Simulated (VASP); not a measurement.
# Gap, carriers and strain in CdCl2, part 8 of 11

Aim: the gap of CdCl2, the masses at its band edges and their response to strain. The start is a cell from a database of measured crystal structures.

VASP 6.6.1, plane waves and PAW; the level of theory is named at each step.

So far, least gap on mesh and path (eV): step 3 (bands on a dense mesh) 3.39; step 8 (bands on the mesh of the strain series) 3.39; step 10 (bands of the strained cell, strain hydrostatic -0.5 %) 3.40; step 12 (bands of the strained cell, strain hydrostatic 0.5 %) 3.38; step 14 (bands of the strained cell, strain along x -0.5 %) 3.40.

The database entry behind the starting cell has ideal inner coordinates that were not refined, so it need not match the best structure at ambient conditions.

## (15) Strained cell, atoms relaxed, strain along x 0.5 %

Level of this step: PBEsol; plane waves and PAW (Cd, Cl) (VASP).

The input, INCAR:

```
SYSTEM = CdCl2
PREC = Accurate
ENCUT = 400
EDIFF = 1E-06
NELM = 100
ISMEAR = 0
SIGMA = 0.02
LREAL = .FALSE.
ALGO = Normal
GGA = PS
NBANDS = 19
LORBIT = 11
LWAVE = .FALSE.
LCHARG = .FALSE.
KPAR = 4
IBRION = 2
NSW = 30
ISIF = 2
EDIFFG = -0.003
```

The input, POSCAR:

```
CdCl2
1.0
    1.9346250422      1.1113992930      5.8200000000
   -1.9346250422      1.1113992930      5.8200000000
    0.0000000000     -2.2227985850      5.8200000000
Cd Cl
1 2
Direct
    0.0000000000      0.0000000000      0.0000000000
    0.2525217022      0.2525217022      0.2525217022
    0.7474782978      0.7474782978      0.7474782978
```

The input, KPOINTS:

```
Automatic mesh
0
Gamma
8 8 8
0 0 0
```

Potentials, in the order of the species: Cd and Cl (PBE family, release 64).

Run with:

```console
mpirun -np 4 vasp_std
```

What it wrote:

```text
[... set-up lines as in an earlier step ...]
 entering main loop
       N       E                     dE             d eps       ncg     rms          rms(c)
DAV:   1     0.159453822618E+03    0.15945E+03   -0.11300E+04  5796   0.100E+03
DAV:   2     0.336623068169E+00   -0.15912E+03   -0.15415E+03  7065   0.268E+02
DAV:   3    -0.888302774143E+01   -0.92197E+01   -0.91929E+01  6642   0.669E+01
DAV:   4    -0.897723238814E+01   -0.94205E-01   -0.94169E-01  7433   0.710E+00
[...]
DAV:  11    -0.841508418676E+01    0.77549E-06   -0.98654E-05  6446   0.111E-01    0.218E-02
DAV:  12    -0.841509619317E+01   -0.12006E-04   -0.21473E-05  6064   0.402E-02    0.552E-03
DAV:  13    -0.841509645605E+01   -0.26288E-06   -0.24462E-06  7128   0.194E-02
   1 F= -.84150965E+01 E0= -.84150965E+01  d E =-.841510E+01
[...]
N       E                     dE             d eps       ncg     rms          rms(c)
DAV:   1    -0.841514844127E+01   -0.52248E-04   -0.81432E-03  5718   0.423E-01    0.485E-02
DAV:   2    -0.841517581670E+01   -0.27375E-04   -0.29875E-04  6365   0.104E-01    0.160E-02
DAV:   3    -0.841517513777E+01    0.67893E-06   -0.26959E-06  7249   0.119E-02
   2 F= -.84151751E+01 E0= -.84151751E+01  d E =-.786817E-04
 trial-energy change:   -0.000079  1 .order   -0.000077   -0.000092   -0.000063
 step:   3.1966(harm=  3.1966)  dis= 0.00474  next Energy=    -8.415243 (dE=-0.147E-03)
[...]
N       E                     dE             d eps       ncg     rms          rms(c)
DAV:   1    -0.841512583998E+01    0.49977E-04   -0.38707E-02  5712   0.922E-01    0.106E-01
DAV:   2    -0.841525306897E+01   -0.12723E-03   -0.14062E-03  6402   0.225E-01    0.355E-02
DAV:   3    -0.841524997809E+01    0.30909E-05   -0.12383E-05  7263   0.256E-02    0.238E-02
DAV:   4    -0.841524902297E+01    0.95512E-06   -0.16345E-05  6078   0.219E-02    0.648E-03
DAV:   5    -0.841524899158E+01    0.31388E-07   -0.24572E-06  5778   0.915E-03
   3 F= -.84152490E+01 E0= -.84152490E+01  d E =-.152536E-03
[...]
reached required accuracy - stopping structural energy minimisation
```

Run time: 66 s. Hardware: 4 MPI ranks of AMD EPYC 9R45, shared host; peak memory 1.3 GiB.

From OUTCAR (step 15):

```text
  Total       -0.3028605     -0.2245878      0.0916184      0.0000000     -0.0010251      0.0000000
  in kB       -6.4626713     -4.7924281      1.9550250      0.0000000     -0.0218752      0.0000000
  external PRESSURE =      -3.1000248 kB  Pullay stress =       0.0000000 kB

 POSITION                                       TOTAL-FORCE (eV/Angst)
 -----------------------------------------------------------------------------------
      0.00000      0.00000      0.00000         0.000000      0.000000      0.000000
      0.00000      0.00035      4.41377         0.000000      0.001598      0.000442
      0.00000     -0.00035     13.04623         0.000000     -0.001598     -0.000442
 -----------------------------------------------------------------------------------
    total drift:                                0.000000     -0.000000      0.000000

  FREE ENERGIE OF THE ION-ELECTRON SYSTEM (eV)
  ---------------------------------------------------
  free  energy   TOTEN  =        -8.4152489916 eV

  energy  without entropy=       -8.4152489916  energy(sigma->0) =       -8.41524899

[... 2 parts as in an earlier step ...]

[... 2 further parts left out ...]
[key lines of the parts left out:]
E-fermi :  -0.2710
```

No atom moved by 0.005 Å in the relaxation.

## (16) Bands of the strained cell, strain along x 0.5 %

Changes to INCAR since step 15:

```diff
@@ -10,3 +10,3 @@
 GGA = PS
-NBANDS = 19
+NBANDS = 26
 LORBIT = 11
@@ -15,5 +15,2 @@
 KPAR = 4
-IBRION = 2
-NSW = 30
 ISIF = 2
-EDIFFG = -0.003
```

The input, POSCAR:

```
CdCl2
1.0
    1.9346250422      1.1113992930      5.8200000000
   -1.9346250422      1.1113992930      5.8200000000
    0.0000000000     -2.2227985850      5.8200000000
Cd Cl
1 2
Direct
    0.0000000000      0.0000000000      0.0000000000
    0.2528451145      0.2528451145      0.2526897188
    0.7471548855      0.7471548855      0.7473102812
```

KPOINTS is that of step 15.

The input, KPOINTS_OPT:

```
Line mode
16
Line-mode
Reciprocal
  0.00000000   0.00000000   0.00000000 GAMMA
 -0.50000000  -0.50000000  -1.00000000 Y

 -0.50000000  -0.50000000  -1.00000000 Y
 -0.69097768  -0.69097768  -1.11804465 F

 -0.69097768  -0.69097768  -1.11804465 F
  0.00000000   0.00000000  -0.50000000 L

  0.00000000   0.00000000  -0.50000000 L
  0.19038598  -0.19038598  -0.50000000 I

  0.80961402   0.19038598   0.50000000 I1
  0.50000000   0.50000000   0.50000000 Z

  0.50000000   0.50000000   0.50000000 Z
  0.69097768   0.69097768   0.11804465 F1

 -0.50000000  -0.50000000  -1.00000000 Y
 -0.38327821  -0.61672179  -1.00000000 X1

  0.38327821  -0.38327821   0.00000000 X
  0.00000000   0.00000000   0.00000000 GAMMA

  0.00000000   0.00000000   0.00000000 GAMMA
  0.00000000  -0.50000000  -0.50000000 N

  0.50000000   0.00000000   0.00000000 M
  0.00000000   0.00000000   0.00000000 GAMMA
```

Run with:

```console
mpirun -np 4 vasp_std
```

What it wrote:

```text
[... set-up lines as in an earlier step ...]
 entering main loop
       N       E                     dE             d eps       ncg     rms          rms(c)
DAV:   1     0.153712940670E+03    0.15371E+03   -0.10791E+04  8096   0.731E+02
DAV:   2    -0.400194614686E+00   -0.15411E+03   -0.14694E+03  9428   0.212E+02
DAV:   3    -0.890449408345E+01   -0.85043E+01   -0.84672E+01  9650   0.517E+01
DAV:   4    -0.897590996238E+01   -0.71416E-01   -0.71396E-01  9562   0.482E+00
[...]
DAV:  11    -0.841524252659E+01   -0.12403E-04   -0.11864E-04  8898   0.961E-02    0.293E-02
DAV:  12    -0.841524798657E+01   -0.54600E-05   -0.16917E-05  8602   0.262E-02    0.920E-03
DAV:  13    -0.841524852170E+01   -0.53513E-06   -0.17848E-06  8966   0.113E-02
   1 F= -.84152485E+01 E0= -.84152485E+01  d E =-.171115E-26
 Start KPOINTS_OPT (optional k-point list driver)
k-point batch [1-150\160]
       N       E                     dE             ncg
DAV:   1     0.299073176145E+04   -0.87064E+05     8056
DAV:   2    -0.201374248648E+05   -0.23128E+05     9400
DAV:   3    -0.214169440408E+05   -0.12795E+04     9638
DAV:   4    -0.214280588131E+05   -0.11115E+02     9642
DAV:   5    -0.214282219486E+05   -0.16314E+00     9858
DAV:   6    -0.214282251221E+05   -0.31735E-02     9768
DAV:   7    -0.214282251916E+05   -0.69520E-04     9800
DAV:   8    -0.214282251930E+05   -0.13794E-05     7576
DAV:   9    -0.214282251932E+05   -0.19372E-06     6518
k-point batch [151-160\160]
       N       E                     dE             ncg
DAV:   1     0.866003213874E+05   -0.13293E+04      528
DAV:   2     0.850184482238E+05   -0.15819E+04      576
DAV:   3     0.849285000579E+05   -0.89948E+02      630
DAV:   4     0.849277253565E+05   -0.77470E+00      624
DAV:   5     0.849277145802E+05   -0.10776E-01      658
DAV:   6     0.849277143746E+05   -0.20564E-03      640
DAV:   7     0.849277143700E+05   -0.45336E-05      664
DAV:   8     0.849277143699E+05   -0.91895E-07      448
```

It took 90 s on 4 MPI ranks; peak memory 1.8 GiB.

OUTCAR, selected parts (step 16):

```text
  Total       -0.2980362     -0.2195395      0.1008521      0.0000000     -0.0010969      0.0000000
  in kB       -6.3597266     -4.6847023      2.1520592      0.0000000     -0.0234070      0.0000000
  external PRESSURE =      -2.9641232 kB  Pullay stress =       0.0000000 kB

 POSITION                                       TOTAL-FORCE (eV/Angst)
 -----------------------------------------------------------------------------------
      0.00000      0.00000      0.00000         0.000000      0.000000     -0.000000
      0.00000      0.00035      4.41377         0.000000      0.001619      0.000761
      0.00000     -0.00035     13.04623         0.000000     -0.001619     -0.000761
 -----------------------------------------------------------------------------------
    total drift:                               -0.000000      0.000000     -0.000000

  FREE ENERGIE OF THE ION-ELECTRON SYSTEM (eV)
  ---------------------------------------------------
  free  energy   TOTEN  =        -8.4152485217 eV

  energy  without entropy=       -8.4152485217  energy(sigma->0) =       -8.41524852

[... 2 parts as in an earlier step ...]

[... 1 further part left out ...]
[key lines of the parts left out:]
E-fermi :  -0.2435
```

Electronic bands along the path, in eV, zero at the valence-band top; v1 is the highest filled band, c1 the lowest empty one:

```
          point     v4     v3     v2     v1    c1    c2    c3    c4
              Γ  -0.70  -0.23  -0.22  -0.20  3.38  5.96  8.85  8.90
0.53 of the way  -1.27  -1.04  -0.73  -0.21  4.88  7.47  8.70  9.64
              Y  -1.76  -1.16  -0.10   0.00  4.41  6.50  8.86  9.43
0.47 of the way  -1.73  -1.22  -0.11  -0.02  4.46  6.53  8.91  9.47
              F  -1.66  -1.38  -0.16  -0.06  4.61  6.61  9.04  9.59
0.53 of the way  -1.70  -1.23  -0.25  -0.17  4.57  6.82  9.03  9.60
              L  -1.58  -1.56  -0.63  -0.34  4.93  7.26  9.37  9.79
0.47 of the way  -1.95  -1.77  -0.47  -0.46  5.21  8.05  9.14  9.26
              I  -2.13  -1.72  -0.45  -0.32  5.23  8.09  8.49  9.46
     jump to I1  -2.13  -1.72  -0.45  -0.32  5.23  8.09  8.49  9.46
0.47 of the way  -1.40  -0.84  -0.69  -0.24  4.99  7.73  8.28  9.05
              Z  -0.82  -0.81  -0.12  -0.11  4.47  6.02  9.14  9.19
0.47 of the way  -1.33  -0.85  -0.70  -0.13  4.86  7.18  8.83  9.54
             F1  -1.66  -1.38  -0.16  -0.06  4.61  6.61  9.04  9.59
      jump to Y  -1.76  -1.16  -0.10   0.00  4.41  6.50  8.86  9.43
0.53 of the way  -1.92  -1.19  -0.29  -0.08  4.67  6.92  8.75  9.32
             X1  -2.17  -1.44  -0.41  -0.26  5.07  7.76  8.39  9.57
      jump to X  -2.17  -1.44  -0.41  -0.26  5.07  7.76  8.39  9.57
0.53 of the way  -1.89  -1.07  -0.69  -0.02  5.04  7.51  8.08  9.59
              Γ  -0.70  -0.23  -0.22  -0.20  3.38  5.96  8.85  8.90
0.47 of the way  -1.16  -1.13  -0.18  -0.09  4.66  6.72  8.15  9.64
              N  -1.73  -1.18  -0.08   0.00  4.42  6.53  8.87  9.48
      jump to M  -1.57  -1.56  -0.64  -0.32  4.95  7.30  9.36  9.79
0.47 of the way  -1.36  -1.17  -0.30  -0.29  4.82  7.12  8.28  9.74
              Γ  -0.70  -0.23  -0.22  -0.20  3.38  5.96  8.85  8.90
```

Of the projections kept (Cd, Cl), the largest for each band there; the rest of the weight can lie on other orbitals:

```
point       v4       v3       v2       v1       c1       c2       c3       c4
    Γ  Cl 0.97  Cl 0.86  Cl 0.86  Cl 0.99  Cd 0.52  Cd 0.73  Cd 0.94  Cd 0.94
    Y  Cl 0.93  Cl 0.95  Cl 0.87  Cl 0.90  Cd 0.68  Cd 0.55  Cd 0.89  Cd 0.77
    F  Cl 0.93  Cl 0.94  Cl 0.87  Cl 0.90  Cd 0.64  Cd 0.54  Cd 0.60  Cd 0.75
    L  Cl 0.93  Cl 0.95  Cl 0.87  Cl 0.87  Cd 0.61  Cd 0.57  Cd 0.50  Cl 0.54
    I  Cl 0.85  Cl 0.90  Cl 0.90  Cl 0.89  Cd 0.57  Cd 0.59  Cl 0.60  Cd 0.51
   I1  Cl 0.85  Cl 0.90  Cl 0.90  Cl 0.89  Cd 0.57  Cd 0.59  Cl 0.60  Cd 0.51
```

For the least gap on mesh and path, step 8 gave 3.39 eV; this run, with strain along x 0.5 %, gives 3.38 eV.

## (17) Strained cell, atoms relaxed

Changes to INCAR since step 16:

```diff
@@ -10,3 +10,3 @@
 GGA = PS
-NBANDS = 26
+NBANDS = 19
 LORBIT = 11
@@ -15,2 +15,5 @@
 KPAR = 4
+IBRION = 2
+NSW = 30
 ISIF = 2
+EDIFFG = -0.003
```

The input, POSCAR:

```
CdCl2
1.0
    1.9250000420      1.1058422965      5.8200000000
   -1.9250000420      1.1058422965      5.8200000000
    0.0000000000     -2.2116845921      5.8200000000
Cd Cl
1 2
Direct
    0.0000000000      0.0000000000      0.0000000000
    0.2525217022      0.2525217022      0.2525217022
    0.7474782978      0.7474782978      0.7474782978
```

KPOINTS is that of step 16.

Run with:

```console
mpirun -np 4 vasp_std
```

What it wrote:

```text
[... set-up lines as in an earlier step ...]
 entering main loop
       N       E                     dE             d eps       ncg     rms          rms(c)
DAV:   1     0.161458931457E+03    0.16146E+03   -0.11339E+04  5756   0.101E+03
DAV:   2     0.631984965845E+00   -0.16083E+03   -0.15586E+03  6995   0.268E+02
DAV:   3    -0.887202310333E+01   -0.95040E+01   -0.94758E+01  6691   0.679E+01
DAV:   4    -0.896926139803E+01   -0.97238E-01   -0.97202E-01  7208   0.722E+00
[...]
DAV:  11    -0.841533663470E+01    0.22472E-05   -0.10240E-04  6515   0.116E-01    0.221E-02
DAV:  12    -0.841534818988E+01   -0.11555E-04   -0.21165E-05  6022   0.394E-02    0.589E-03
DAV:  13    -0.841534847146E+01   -0.28159E-06   -0.23832E-06  7132   0.192E-02
   1 F= -.84153485E+01 E0= -.84153485E+01  d E =-.841535E+01
[...]
N       E                     dE             d eps       ncg     rms          rms(c)
DAV:   1    -0.841539997904E+01   -0.51789E-04   -0.80317E-03  5718   0.422E-01    0.498E-02
DAV:   2    -0.841542634466E+01   -0.26366E-04   -0.29308E-04  6400   0.103E-01    0.171E-02
DAV:   3    -0.841542552370E+01    0.82096E-06   -0.25583E-06  7096   0.117E-02
   2 F= -.84154255E+01 E0= -.84154255E+01  d E =-.770522E-04
 trial-energy change:   -0.000077  1 .order   -0.000076   -0.000091   -0.000062
 step:   3.1533(harm=  3.1533)  dis= 0.00464  next Energy=    -8.415491 (dE=-0.143E-03)
[...]
N       E                     dE             d eps       ncg     rms          rms(c)
DAV:   1    -0.841537914334E+01    0.47201E-04   -0.36727E-02  5706   0.901E-01    0.104E-01
DAV:   2    -0.841549850543E+01   -0.11936E-03   -0.13324E-03  6416   0.220E-01    0.350E-02
DAV:   3    -0.841549536223E+01    0.31432E-05   -0.11725E-05  7263   0.250E-02    0.234E-02
DAV:   4    -0.841549404814E+01    0.13141E-05   -0.14663E-05  6104   0.208E-02    0.633E-03
DAV:   5    -0.841549402627E+01    0.21874E-07   -0.22440E-06  5731   0.880E-03
   3 F= -.84154940E+01 E0= -.84154940E+01  d E =-.145555E-03
[...]
reached required accuracy - stopping structural energy minimisation
```

The job ended after 67 s (4 MPI ranks; peak memory 1.3 GiB).

Parts of OUTCAR (step 17):

```text
  Total       -0.1336465     -0.0533331      0.1381911      0.0000000     -0.0017220      0.0000000
  in kB       -2.8805139     -1.1495003      2.9784656      0.0000000     -0.0371141      0.0000000
  external PRESSURE =      -0.3505162 kB  Pullay stress =       0.0000000 kB

 POSITION                                       TOTAL-FORCE (eV/Angst)
 -----------------------------------------------------------------------------------
      0.00000      0.00000      0.00000         0.000000     -0.000000      0.000000
      0.00000      0.00048      4.40439        -0.000000      0.001881     -0.000176
      0.00000     -0.00048     13.05561        -0.000000     -0.001881      0.000176
 -----------------------------------------------------------------------------------
    total drift:                               -0.000000      0.000000     -0.000000

  FREE ENERGIE OF THE ION-ELECTRON SYSTEM (eV)
  ---------------------------------------------------
  free  energy   TOTEN  =        -8.4154940263 eV

  energy  without entropy=       -8.4154940263  energy(sigma->0) =       -8.41549403

[... 2 parts as in an earlier step ...]

[... 2 further parts left out ...]
[key lines of the parts left out:]
E-fermi :  -0.2001
```

(Continued in part 9 of 11.)

[Lines on the potential files, build, host, timing and source positions are cut from VASP's logs without a mark.]

[Logs are printed without paths, hosts, clocks, repeated set-up lines and the standing remarks that a program may print on its own settings, such as how far it seeks lower states.]

[Hosts, paths, dates, database ids (printed as entryN), source tags and the programs' standing remarks are cut or masked in the printed files.]

[In band tables of VASP the shares of atoms and orbitals are scaled to a sum of 1 inside the atoms' spheres.]
